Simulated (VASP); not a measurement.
# Sr2Rh (Fm-3m) in VASP: single point with PBEsol

Aim: the single point of Sr2Rh with PBEsol.

Everything below comes from runs of VASP 6.6.1. Logs are shortened: lines on timing, memory, paths and dates and some standing lists are left out, and cuts for length are marked.

**1. The cell of the first run**

It takes space group Fm-3m (No. 225, cubic). Conventional cell: a = 7.302 Å, b = 7.302 Å, c = 7.302 Å, α = 90.00°, β = 90.00°, γ = 90.00°. Sr (site symmetry -43m) has 4 Rh at 3.16 Å and 6 Sr at 3.65 Å within 4.2 Å. Rh (site symmetry m-3m) has 8 Sr at 3.16 Å within 4.2 Å.

**2. Single point, PBEsol**

Input file INCAR:

```
SYSTEM = Sr2Rh
ALGO = Normal
EDIFF = 1E-6
ENCUT = 500
GGA = PS
GGA_COMPAT = .FALSE.
ISIF = 2
ISMEAR = 1
LASPH = .TRUE.
LCHARG = .TRUE.
LELF = .TRUE.
LREAL = .FALSE.
LVHAR = .TRUE.
LWAVE = .FALSE.
NBANDS = 24
NELM = 120
PREC = Accurate
SIGMA = 0.05
```

Input file KPOINTS:

```
k-points
0
G
  7 7 7
  0 0 0
```

Input file POSCAR:

```
Sr2Rh
1.0
    0.0000000000      3.6509550000      3.6509550000
    3.6509550000      0.0000000000      3.6509550000
    3.6509550000      3.6509550000      0.0000000000
Sr Rh
2 1
Direct
    0.7500000000      0.7500000000      0.7500000000
    0.2500000000      0.2500000000      0.2500000000
    0.0000000000      0.0000000000      0.0000000000
```

Potentials or basis: VASP PAW PBE potentials, release 64 (Sr_sv, Rh_pv).

Started as:

```
$ cat potpaw_PBE.64/Sr_sv/POTCAR potpaw_PBE.64/Rh_pv/POTCAR > POTCAR
$ mpirun -np 1 vasp_std > vasp.out
```

OUTCAR:

```text
SYSTEM = Sr2Rh
   EDIFF = 1E-6
   ENCUT = 500
   GGA = PS
   ISIF = 2
   ISMEAR = 1
   LASPH = .TRUE.
   LREAL = .FALSE.
   NELM = 120
   PREC = Accurate

 ion  position               nearest neighbor table
   1  0.750  0.750  0.750-   3 3.16   3 3.16   3 3.16   3 3.16   2 3.65   2 3.65   2 3.65   2 3.65
                             2 3.65   2 3.65
   2  0.250  0.250  0.250-   3 3.16   3 3.16   3 3.16   3 3.16   1 3.65   1 3.65   1 3.65   1 3.65
                             1 3.65   1 3.65
   3  0.000  0.000  0.000-   1 3.16   1 3.16   1 3.16   1 3.16   2 3.16   2 3.16   2 3.16   2 3.16

  LATTYP: Found a face centered cubic cell.
 ALAT       =     7.3019100000

  Lattice vectors:

 A1 = (   0.0000000000,   3.6509550000,   3.6509550000)
 A2 = (   3.6509550000,   0.0000000000,   3.6509550000)
 A3 = (   3.6509550000,   3.6509550000,   0.0000000000)

Analysis of symmetry for initial positions (statically):
=====================================================================
 Subroutine PRICEL returns:
 Original cell was already a primitive cell.

 Routine SETGRP: Setting up the symmetry group for a
 face centered cubic supercell.

 Subroutine GETGRP returns: Found 48 space group operations
 (whereof 48 operations were pure point group operations)
 out of a pool of 48 trial point group operations.

The static configuration has the point symmetry O_h .

Analysis of symmetry for dynamics (positions and initial velocities):
=====================================================================
 Subroutine PRICEL returns:
 Original cell was already a primitive cell.

 Routine SETGRP: Setting up the symmetry group for a
 face centered cubic supercell.

 Subroutine GETGRP returns: Found 48 space group operations
 (whereof 48 operations were pure point group operations)
 out of a pool of 48 trial point group operations.

The dynamic configuration has the point symmetry O_h .

 Subroutine INISYM returns: Found 48 space group operations
 (whereof 48 operations are pure point group operations),
 and found     1 'primitive' translations

----------------------------------------------------------------------------------------

                                     Primitive cell

  volume of cell :      97.3306

  direct lattice vectors                    reciprocal lattice vectors
     0.000000000  3.650955000  3.650955000    -0.136950469  0.136950469  0.136950469
     3.650955000  0.000000000  3.650955000     0.136950469 -0.136950469  0.136950469
     3.650955000  3.650955000  0.000000000     0.136950469  0.136950469 -0.136950469

  length of vectors
     5.163230077  5.163230077  5.163230077     0.237205171  0.237205171  0.237205171

  position of ions in fractional coordinates (direct lattice)
     0.750000000  0.750000000  0.750000000
     0.250000000  0.250000000  0.250000000
     0.000000000  0.000000000  0.000000000

  ion indices of the primitive-cell ions
   primitive index   ion index
                 1           1
                 2           2
                 3           3

----------------------------------------------------------------------------------------

 KPOINTS: k-points

Automatic generation of k-mesh.
 Grid dimensions read from file:
 generate k-points for:    7    7    7

 Generating k-lattice:

  Cartesian coordinates                     Fractional coordinates (reciprocal lattice)
    -0.019564353  0.019564353  0.019564353     0.142857143  0.000000000  0.000000000
     0.019564353 -0.019564353  0.019564353     0.000000000  0.142857143  0.000000000
     0.019564353  0.019564353 -0.019564353     0.000000000  0.000000000  0.142857143

  Length of vectors
     0.033886453  0.033886453  0.033886453

  Shift w.r.t. Gamma in fractional coordinates (k-lattice)
     0.000000000  0.000000000  0.000000000

 Subroutine IBZKPT returns following result:
 ===========================================

 Found     20 irreducible k-points:

 Following reciprocal coordinates:
            Coordinates               Weight
  0.000000  0.000000  0.000000      1.000000
  0.142857  0.000000  0.000000      8.000000
  0.285714  0.000000  0.000000      8.000000
  0.428571  0.000000  0.000000      8.000000
  0.142857  0.142857  0.000000      6.000000
  0.285714  0.142857  0.000000     24.000000
[... 12 lines left out ...]
 -0.428571  0.428571  0.142857     24.000000
 -0.285714  0.428571  0.142857     24.000000
   k-points           NKPTS =     20   k-points in BZ     NKDIM =     20   number of bands    NBANDS=     24
   number of dos      NEDOS =    301   number of ions     NIONS =      3
   total plane-waves  NPLWV =  64000
   dimension x,y,z NGX =    40 NGY =   40 NGZ =   40
   dimension x,y,z NGXF=    80 NGYF=   80 NGZF=   80
   ions per type =               2   1
   NGX,Y,Z   is equivalent  to a cutoff of  12.88, 12.88, 12.88 a.u.
   NGXF,Y,Z  is equivalent  to a cutoff of  25.76, 25.76, 25.76 a.u.
 SYSTEM =  Sr2Rh
   PREC   = accura    normal or accurate (medium, high low for compatibility)
   ISTART =      0    job   : 0-new  1-cont  2-samecut
   ICHARG =      2    charge: 1-file 2-atom 10-const
   ISPIN  =      1    spin polarized calculation?
   LNONCOLLINEAR =      F non collinear calculations
   LSORBIT =      F    spin-orbit coupling
   LASPH  =      T    aspherical Exc in radial PAW
   ENCUT  =  500.0 eV  36.75 Ry    6.06 a.u.   9.41  9.41  9.41*2*pi/ulx,y,z
   NELM   =    120;   NELMIN=  2; NELMDL= -5     # of ELM steps
   EDIFF  = 0.1E-05   stopping-criterion for ELM
   LREAL  =      F    real-space projection
   EDIFFG = 0.1E-04   stopping-criterion for IOM
   NSW    =      0    number of steps for IOM
   IBRION =     -1    ionic relax: 0-MD 1-quasi-New 2-CG
   NFREE  =      0    steps in history (QN), initial steepest desc. (CG)
   ISIF   =      2    stress and relaxation
   ISYM   =      2    0-nonsym 1-usesym 2-fastsym
   POTIM  = 0.5000    time-step for ionic-motion
   TEBEG  =    0.0;   TEEND  =   0.0 temperature during run
   PSTRESS=    0.0 pullay stress
   NELECT =      35.0000    total number of electrons
   NUPDOWN=      -1.0000    fix difference up-down
   EMIN   =  10.00;   EMAX   =-10.00  energy-range for DOS
   EFERMI =   0.00;   METHOD = LEGACY
   ISMEAR =     1;   SIGMA  =   0.05  broadening in eV -4-tet -1-fermi 0-gaus
   EFERMI_NEDOS =   21; number of points for ismear=-14 and -15
   IALGO  =     38    algorithm
   IMIX   =      4    mixing-type and parameters
     AMIX     =   0.40;   BMIX     =  1.00
     AMIX_MAG =   1.60;   BMIX_MAG =  1.00
  volume/ion in A,a.u.               =      32.44       218.94
  Fermi-wavevector in a.u.,A,eV,Ry     =   1.164165  2.199952 18.439691  1.355279
  Thomas-Fermi vector in A             =   2.300706
   LORBIT       =      0    0 simple, 1 ext, 2 COOP (PROOUT), +10 PAW based schemes
   GGA     = PS    functional components
   LHFCALC =     F    Hartree Fock is set to
   AEXX    =    0.0000 exact exchange contribution
   IVDW    =     0    specifies the selected vdW correction
   LEPSILON=     F    determine dielectric tensor
   LRPA    =     F    only Hartree local field effects (RPA)
 non-spin polarized calculation
 Methfessel and Paxton  Order N= 1 SIGMA  =   0.05
  energy-cutoff  :      500.00
  volume of cell :       97.33
 maximum number of plane-waves:      2502
 NGX is ok and might be reduce to    40
   NGX = 19   NGY = 19   NGZ = 19

 number of electron      35.0000003 magnetization

 Free energy of the ion-electron system (eV)
  ---------------------------------------------------
  ext. energy  EPLUGINS =         0.00000000
  ---------------------------------------------------
  free energy    TOTEN  =       -11.94831901 eV

  energy without entropy =      -11.94709250  energy(sigma->0) =      -11.94791017

 E-fermi :   2.9794     XC(G=0):  -9.1179

 val. band max:        2.9743569770   @ k =  -0.2857   0.1429   0.0000
 cond. band min:       3.0122126400   @ k =  -0.4286   0.2857   0.1429
 fundamental gap:      0.0378556630
 Fermi energy:         2.9793937266

 k-point     1 :       0.0000    0.0000    0.0000
  band No.  band energies     occupation
      1     -41.8996      2.00000
      2     -41.8996      2.00000
      3     -41.8996      2.00000
      4     -32.2562      2.00000
      5     -32.1468      2.00000
      6     -14.4709      2.00000
[... 16 lines left out ...]
     23       7.8343      0.00000
     24       9.6931      0.00000

 k-point     2 :       0.1429    0.0000    0.0000
  band No.  band energies     occupation
      1     -41.8997      2.00000
      2     -41.8996      2.00000
      3     -41.8996      2.00000
      4     -32.2504      2.00000
      5     -32.1521      2.00000
      6     -14.4557      2.00000
[... 16 lines left out ...]
     23       8.4143      0.00000
     24       8.7871      0.00000

 k-point     3 :       0.2857    0.0000    0.0000
  band No.  band energies     occupation
      1     -41.8999      2.00000
      2     -41.8996      2.00000
      3     -41.8996      2.00000
      4     -32.2346      2.00000
      5     -32.1669      2.00000
      6     -14.4144      2.00000
[... 16 lines left out ...]
     23       7.4086      0.00000
     24       8.1410      0.00000

 k-point     4 :       0.4286    0.0000    0.0000
  band No.  band energies     occupation
      1     -41.9000      2.00000
      2     -41.8996      2.00000
      3     -41.8996      2.00000
      4     -32.2124      2.00000
      5     -32.1883      2.00000
      6     -14.3551      2.00000
[... 16 lines left out ...]
     23       6.5272      0.00000
     24       7.1996      0.00000

 k-point     5 :       0.1429    0.1429    0.0000
  band No.  band energies     occupation
      1     -41.8997      2.00000
      2     -41.8996      2.00000
      3     -41.8996      2.00000
      4     -32.2488      2.00000
      5     -32.1535      2.00000
      6     -14.4809      2.00000
[... 16 lines left out ...]
     23       8.5861      0.00000
     24       8.6364      0.00000

 k-point     6 :       0.2857    0.1429    0.0000
  band No.  band energies     occupation
      1     -41.8998      2.00000
      2     -41.8996      2.00000
      3     -41.8996      2.00000
      4     -32.2373      2.00000
      5     -32.1642      2.00000
      6     -14.4745      2.00000
[... 16 lines left out ...]
     23       7.5964      0.00000
     24       7.8160      0.00000
[... 271 lines left out ...]
 k-point    17 :       0.4286    0.2857    0.1429
  band No.  band energies     occupation
      1     -41.8999      2.00000
      2     -41.8997      2.00000
      3     -41.8997      2.00000
      4     -32.2255      2.00000
      5     -32.1752      2.00000
      6     -14.5178      2.00000
[... 16 lines left out ...]
     23       6.9677      0.00000
     24       7.1054      0.00000

 k-point    18 :      -0.4286    0.2857    0.1429
  band No.  band energies     occupation
      1     -41.8999      2.00000
      2     -41.8998      2.00000
      3     -41.8997      2.00000
      4     -32.2089      2.00000
      5     -32.1911      2.00000
      6     -14.5247      2.00000
[... 16 lines left out ...]
     23       6.4497      0.00000
     24       6.8710      0.00000

 k-point    19 :      -0.4286    0.4286    0.1429
  band No.  band energies     occupation
      1     -41.9000      2.00000
      2     -41.8998      2.00000
      3     -41.8997      2.00000
      4     -32.2124      2.00000
      5     -32.1872      2.00000
      6     -14.5738      2.00000
[... 16 lines left out ...]
     23       6.3932      0.00000
     24       7.0946      0.00000

 k-point    20 :      -0.2857    0.4286    0.1429
  band No.  band energies     occupation
      1     -41.8999      2.00000
      2     -41.8999      2.00000
      3     -41.8997      2.00000
      4     -32.2019      2.00000
      5     -32.1977      2.00000
      6     -14.5763      2.00000
[... 16 lines left out ...]
     23       6.1936      0.00000
     24       6.9923      0.00000

------------------------ aborting loop because EDIFF is reached ----------------------------------------

  FORCE on cell =-STRESS in cart. coord.  units (eV):
  Direction    XX          YY          ZZ          XY          YZ          ZX
  --------------------------------------------------------------------------------------
  -------------------------------------------------------------------------------------
  Total       -0.7702246     -0.7702246     -0.7702246      0.0000000      0.0000000     -0.0000000
  in kB      -12.6788111    -12.6788111    -12.6788111      0.0000000      0.0000000     -0.0000000
  external PRESSURE =     -12.6788111 kB  Pullay stress =       0.0000000 kB

 VOLUME and BASIS-vectors are now :
 -----------------------------------------------------------------------------
  energy-cutoff  :      500.00
  volume of cell :       97.33
      direct lattice vectors                 reciprocal lattice vectors
     0.000000000  3.650955000  3.650955000    -0.136950469  0.136950469  0.136950469
     3.650955000  0.000000000  3.650955000     0.136950469 -0.136950469  0.136950469
     3.650955000  3.650955000  0.000000000     0.136950469  0.136950469 -0.136950469

 POSITION                                       TOTAL-FORCE (eV/Angst)
 -----------------------------------------------------------------------------------
      5.47643      5.47643      5.47643        -0.000000     -0.000000     -0.000000
      1.82548      1.82548      1.82548         0.000000      0.000000      0.000000
      0.00000      0.00000      0.00000         0.000000     -0.000000     -0.000000
 -----------------------------------------------------------------------------------
    total drift:                               -0.000000      0.000000      0.000000

  FREE ENERGIE OF THE ION-ELECTRON SYSTEM (eV)
  ---------------------------------------------------
  free  energy   TOTEN  =       -11.9483190076 eV

  energy  without entropy=      -11.9470924965  energy(sigma->0) =      -11.94791017
```

Run time: 55 s. Hardware: 1 thread of Intel Xeon 8481C, shared host; peak memory 0.25 GiB.

What came out:

| Property | Result |
| --- | --- |
| Free energy | -11.9483 eV |
| Pressure | -1.3 GPa |
| Band gap on the k mesh | zero (an odd number of electrons rules out a gap without spin polarisation) |

Caveat: the PAW data sets were made with another functional, which shifts forces and pressure a little.

The gap in the log of VASP goes by the Fermi energy; the results here count the filled bands.